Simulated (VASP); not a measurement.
# TiOs (R3m) in VASP: a series of runs

TiOs is run at these levels: PBEsol; tasks: single point.

Everything below comes from runs of VASP 6.6.1. Logs are shortened: lines on timing, memory, paths and dates and some standing lists are left out, and cuts for length are marked.

## Step 1: The cell of the first run

Symmetry: R3m, No. 160, trigonal system. The conventional cell has a = 4.356 Å, b = 4.356 Å, c = 5.335 Å, α = 90.00°, β = 90.00°, γ = 120.00°. Ti (site symmetry 3m) has 7 Os at 2.17 to 2.87 Å within 2.9 Å. Within 2.9 Å of Os (site symmetry 3m) lie 7 Ti at 2.17 to 2.87 Å.

## Step 2: Single point, PBEsol

Input file INCAR:

```
SYSTEM = TiOs
  PREC = Accurate
  ENCUT = 600
  EDIFF = 1E-6
  ISMEAR = 0
  SIGMA = 0.15
  LREAL = .False.
  LASPH = .True.
  NELM = 120
  ALGO = Normal
  ISIF = 2
  LWAVE = .False.
  LCHARG = .True.
  GGA = PS
  LELF = .True.
  LVHAR = .True.
  NBANDS = 17
  GGA_COMPAT = .False.
```

Input file KPOINTS:

```
Automatic mesh
0
Gamma
  6 6 6
  0 0 0
```

Input file POSCAR:

```
TiOs
1.0
    3.0800000000      0.0000000000      0.0000000000
    0.0000000000      3.0800000000      0.0000000000
    0.0000000000      0.0000000000      3.0800000000
Ti Os
1 1
Direct
    0.5937256931      0.5937256931      0.5937256931
    0.0000000000      0.0000000000      0.0000000000
```

Potentials or basis: VASP PAW PBE potentials, release 64 (Ti_sv, Os).

Launch:

```bash
$ cat potpaw_PBE.64/Ti_sv/POTCAR potpaw_PBE.64/Os/POTCAR > POTCAR
$ mpirun -np 1 vasp_std > vasp.out
```

OUTCAR:

```text
SYSTEM = TiOs
   PREC = Accurate
   ENCUT = 600
   EDIFF = 1E-6
   ISMEAR = 0
   LREAL = .False.
   LASPH = .True.
   NELM = 120
   ISIF = 2
   GGA = PS

 ion  position               nearest neighbor table
   1  0.594  0.594  0.594-   2 2.17   2 2.54   2 2.54   2 2.54   2 2.87   2 2.87   2 2.87
   2  0.000  0.000  0.000-   1 2.17   1 2.54   1 2.54   1 2.54   1 2.87   1 2.87   1 2.87

  LATTYP: Found a simple cubic cell.
 ALAT       =     3.0800000000

  Lattice vectors:

 A1 = (   3.0800000000,   0.0000000000,   0.0000000000)
 A2 = (   0.0000000000,   3.0800000000,   0.0000000000)
 A3 = (   0.0000000000,   0.0000000000,   3.0800000000)

Analysis of symmetry for initial positions (statically):
=====================================================================
 Subroutine PRICEL returns:
 Original cell was already a primitive cell.

 Routine SETGRP: Setting up the symmetry group for a
 simple cubic supercell.

 Subroutine GETGRP returns: Found  6 space group operations
 (whereof  6 operations were pure point group operations)
 out of a pool of 48 trial point group operations.

The static configuration has the point symmetry C_3v.

Analysis of symmetry for dynamics (positions and initial velocities):
=====================================================================
 Subroutine PRICEL returns:
 Original cell was already a primitive cell.

 Routine SETGRP: Setting up the symmetry group for a
 simple cubic supercell.

 Subroutine GETGRP returns: Found  6 space group operations
 (whereof  6 operations were pure point group operations)
 out of a pool of 48 trial point group operations.

The dynamic configuration has the point symmetry C_3v.

 Subroutine INISYM returns: Found  6 space group operations
 (whereof  6 operations are pure point group operations),
 and found     1 'primitive' translations

----------------------------------------------------------------------------------------

                                     Primitive cell

  volume of cell :      29.2181

  direct lattice vectors                    reciprocal lattice vectors
     3.080000000  0.000000000  0.000000000     0.324675325  0.000000000  0.000000000
     0.000000000  3.080000000  0.000000000     0.000000000  0.324675325  0.000000000
     0.000000000  0.000000000  3.080000000     0.000000000  0.000000000  0.324675325

  length of vectors
     3.080000000  3.080000000  3.080000000     0.324675325  0.324675325  0.324675325

  position of ions in fractional coordinates (direct lattice)
     0.593725693  0.593725693  0.593725693
     0.000000000  0.000000000  0.000000000

  ion indices of the primitive-cell ions
   primitive index   ion index
                 1           1
                 2           2

----------------------------------------------------------------------------------------

 KPOINTS: Automatic mesh

Automatic generation of k-mesh.
 Grid dimensions read from file:
 generate k-points for:    6    6    6

 Generating k-lattice:

  Cartesian coordinates                     Fractional coordinates (reciprocal lattice)
     0.054112554  0.000000000  0.000000000     0.166666667  0.000000000  0.000000000
     0.000000000  0.054112554  0.000000000     0.000000000  0.166666667  0.000000000
     0.000000000  0.000000000  0.054112554     0.000000000  0.000000000  0.166666667

  Length of vectors
     0.054112554  0.054112554  0.054112554

  Shift w.r.t. Gamma in fractional coordinates (k-lattice)
     0.000000000  0.000000000  0.000000000

 Subroutine IBZKPT returns following result:
 ===========================================

 Found     32 irreducible k-points:

 Following reciprocal coordinates:
            Coordinates               Weight
  0.000000  0.000000  0.000000      1.000000
  0.166667  0.000000  0.000000      6.000000
  0.333333  0.000000  0.000000      6.000000
  0.500000  0.000000  0.000000      3.000000
  0.166667  0.166667  0.000000      6.000000
 -0.166667  0.166667  0.000000      6.000000
[... 16 lines left out ...]
 -0.166667  0.333333  0.333333      6.000000
  0.500000  0.333333  0.166667     12.000000
 [... further k-points ...]
   k-points           NKPTS =     32   k-points in BZ     NKDIM =     32   number of bands    NBANDS=     17
   number of dos      NEDOS =    301   number of ions     NIONS =      2
   total plane-waves  NPLWV =  21952
   dimension x,y,z NGX =    28 NGY =   28 NGZ =   28
   dimension x,y,z NGXF=    56 NGYF=   56 NGZF=   56
   ions per type =               1   1
   NGX,Y,Z   is equivalent  to a cutoff of  15.11, 15.11, 15.11 a.u.
   NGXF,Y,Z  is equivalent  to a cutoff of  30.23, 30.23, 30.23 a.u.
 SYSTEM =  TiOs
   PREC   = accura    normal or accurate (medium, high low for compatibility)
   ISTART =      0    job   : 0-new  1-cont  2-samecut
   ICHARG =      2    charge: 1-file 2-atom 10-const
   ISPIN  =      1    spin polarized calculation?
   LNONCOLLINEAR =      F non collinear calculations
   LSORBIT =      F    spin-orbit coupling
   LASPH  =      T    aspherical Exc in radial PAW
   ENCUT  =  600.0 eV  44.10 Ry    6.64 a.u.   6.15  6.15  6.15*2*pi/ulx,y,z
   NELM   =    120;   NELMIN=  2; NELMDL= -5     # of ELM steps
   EDIFF  = 0.1E-05   stopping-criterion for ELM
   LREAL  =      F    real-space projection
   EDIFFG = 0.1E-04   stopping-criterion for IOM
   NSW    =      0    number of steps for IOM
   IBRION =     -1    ionic relax: 0-MD 1-quasi-New 2-CG
   NFREE  =      0    steps in history (QN), initial steepest desc. (CG)
   ISIF   =      2    stress and relaxation
   ISYM   =      2    0-nonsym 1-usesym 2-fastsym
   POTIM  = 0.5000    time-step for ionic-motion
   TEBEG  =    0.0;   TEEND  =   0.0 temperature during run
   PSTRESS=    0.0 pullay stress
   NELECT =      20.0000    total number of electrons
   NUPDOWN=      -1.0000    fix difference up-down
   EMIN   =  10.00;   EMAX   =-10.00  energy-range for DOS
   EFERMI =   0.00;   METHOD = LEGACY
   ISMEAR =     0;   SIGMA  =   0.15  broadening in eV -4-tet -1-fermi 0-gaus
   EFERMI_NEDOS =   21; number of points for ismear=-14 and -15
   IALGO  =     38    algorithm
   IMIX   =      4    mixing-type and parameters
     AMIX     =   0.40;   BMIX     =  1.00
     AMIX_MAG =   1.60;   BMIX_MAG =  1.00
  volume/ion in A,a.u.               =      14.61        98.59
  Fermi-wavevector in a.u.,A,eV,Ry     =   1.442782  2.726463 28.322167  2.081621
  Thomas-Fermi vector in A             =   2.561264
   LORBIT       =      0    0 simple, 1 ext, 2 COOP (PROOUT), +10 PAW based schemes
   GGA     = PS    functional components
   LHFCALC =     F    Hartree Fock is set to
   AEXX    =    0.0000 exact exchange contribution
   IVDW    =     0    specifies the selected vdW correction
   LEPSILON=     F    determine dielectric tensor
   LRPA    =     F    only Hartree local field effects (RPA)
 non-spin polarized calculation
 Gauss-broadening in eV      SIGMA  =   0.15
  energy-cutoff  :      600.00
  volume of cell :       29.22
 maximum number of plane-waves:       992
 NGX is ok and might be reduce to    28
   NGX = 13   NGY = 13   NGZ = 13

 number of electron      20.0000000 magnetization

 Free energy of the ion-electron system (eV)
  ---------------------------------------------------
  ext. energy  EPLUGINS =         0.00000000
  ---------------------------------------------------
  free energy    TOTEN  =       -20.83904531 eV

  energy without entropy =      -20.83314842  energy(sigma->0) =      -20.83609686

 E-fermi :   9.4763     XC(G=0): -13.1229

 val. band max:        9.3698201717   @ k =   0.5000   0.5000   0.0000
 cond. band min:       9.5299650946   @ k =  -0.1667   0.5000   0.1667
 fundamental gap:      0.1601449228
 Fermi energy:         9.4763404069

 k-point     1 :       0.0000    0.0000    0.0000
  band No.  band energies     occupation
      1     -47.2225      2.00000
      2     -23.5633      2.00000
      3     -23.5038      2.00000
      4     -23.5038      2.00000
      5       0.8258      2.00000
      6       3.8769      2.00000
[... 9 lines left out ...]
     16      19.2842      0.00000
     17      19.5721      0.00000

 k-point     2 :       0.1667    0.0000    0.0000
  band No.  band energies     occupation
      1     -47.2155      2.00000
      2     -23.6008      2.00000
      3     -23.5284      2.00000
      4     -23.4992      2.00000
      5       1.4148      2.00000
      6       3.9938      2.00000
[... 9 lines left out ...]
     16      17.3595      0.00000
     17      20.1469      0.00000

 k-point     3 :       0.3333    0.0000    0.0000
  band No.  band energies     occupation
      1     -47.2017      2.00000
      2     -23.7152      2.00000
      3     -23.5361      2.00000
      4     -23.4900      2.00000
      5       2.8504      2.00000
      6       4.2816      2.00000
[... 9 lines left out ...]
     16      14.6921      0.00000
     17      21.9504      0.00000

 k-point     4 :       0.5000    0.0000    0.0000
  band No.  band energies     occupation
      1     -47.1947      2.00000
      2     -23.7749      2.00000
      3     -23.5367      2.00000
      4     -23.4854      2.00000
      5       3.8183      2.00000
      6       4.4853      2.00000
[... 9 lines left out ...]
     16      13.8286      0.00000
     17      22.5778      0.00000
[... 343 lines left out ...]
      1     -47.1825      2.00000
      2     -23.6949      2.00000
      3     -23.6553      2.00000
      4     -23.5514      2.00000
      5       4.2690      2.00000
      6       4.8574      2.00000
[... 9 lines left out ...]
     16      16.3904      0.00000
     17      17.8609      0.00000

 k-point    23 :      -0.1667    0.3333    0.3333
  band No.  band energies     occupation
      1     -47.1823      2.00000
      2     -23.7104      2.00000
      3     -23.6443      2.00000
      4     -23.5508      2.00000
      5       4.2180      2.00000
      6       5.0620      2.00000
[... 9 lines left out ...]
     16      16.1393      0.00000
     17      18.5783      0.00000

 k-point    24 :       0.5000    0.3333    0.1667
  band No.  band energies     occupation
      1     -47.1775      2.00000
      2     -23.7331      2.00000
      3     -23.6571      2.00000
      4     -23.5502      2.00000
      5       4.3702      2.00000
      6       4.6812      2.00000
[... 9 lines left out ...]
     16      14.7771      0.00000
     17      18.4991      0.00000

 [... further k-points ...]

------------------------ aborting loop because EDIFF is reached ----------------------------------------

  FORCE on cell =-STRESS in cart. coord.  units (eV):
  Direction    XX          YY          ZZ          XY          YZ          ZX
  --------------------------------------------------------------------------------------
  -------------------------------------------------------------------------------------
  Total        3.5688777      3.5688777      3.5688777      2.1911341      2.1911341      2.1911341
  in kB      195.6996736    195.6996736    195.6996736    120.1509991    120.1509991    120.1509991
  external PRESSURE =     195.6996736 kB  Pullay stress =       0.0000000 kB

 VOLUME and BASIS-vectors are now :
 -----------------------------------------------------------------------------
  energy-cutoff  :      600.00
  volume of cell :       29.22
      direct lattice vectors                 reciprocal lattice vectors
     3.080000000  0.000000000  0.000000000     0.324675325  0.000000000  0.000000000
     0.000000000  3.080000000  0.000000000     0.000000000  0.324675325  0.000000000
     0.000000000  0.000000000  3.080000000     0.000000000  0.000000000  0.324675325

 POSITION                                       TOTAL-FORCE (eV/Angst)
 -----------------------------------------------------------------------------------
      1.82868      1.82868      1.82868        -3.453620     -3.453620     -3.453620
      0.00000      0.00000      0.00000         3.453620      3.453620      3.453620
 -----------------------------------------------------------------------------------
    total drift:                                0.000000      0.000000      0.000000

  FREE ENERGIE OF THE ION-ELECTRON SYSTEM (eV)
  ---------------------------------------------------
  free  energy   TOTEN  =       -20.8390453126 eV

  energy  without entropy=      -20.8331484158  energy(sigma->0) =      -20.83609686
```

It took 62 s on 1 thread of Intel Xeon 8259CL, shared host; peak memory 0.14 GiB.

What came out:

```yaml
Free_energy: -20.8390 eV
Pressure: 19.6 GPa
Largest_force: 5.982 eV/Å
Band_gap_on_the_k_mesh: zero (bands 10 and 11 overlap by 0.48 eV)
```

Forces on the atoms (eV/Å):
```
Ti  -3.454 -3.454 -3.454
Os   3.454  3.454  3.454
```

Caveat: the cell differs from its parent crystal (all Ti atoms moved -0.500 Å, as atom 1 towards its neighbour atom 2 (Os) at 2.667 Å); the cell stands under pressure; the PAW data sets were made with another functional, which shifts forces and pressure a little; spin-orbit coupling is left out, which moves the levels of the heavy elements.

[end of part 1 of 2]

The gap in the log of VASP goes by the Fermi energy; the results here count the filled bands.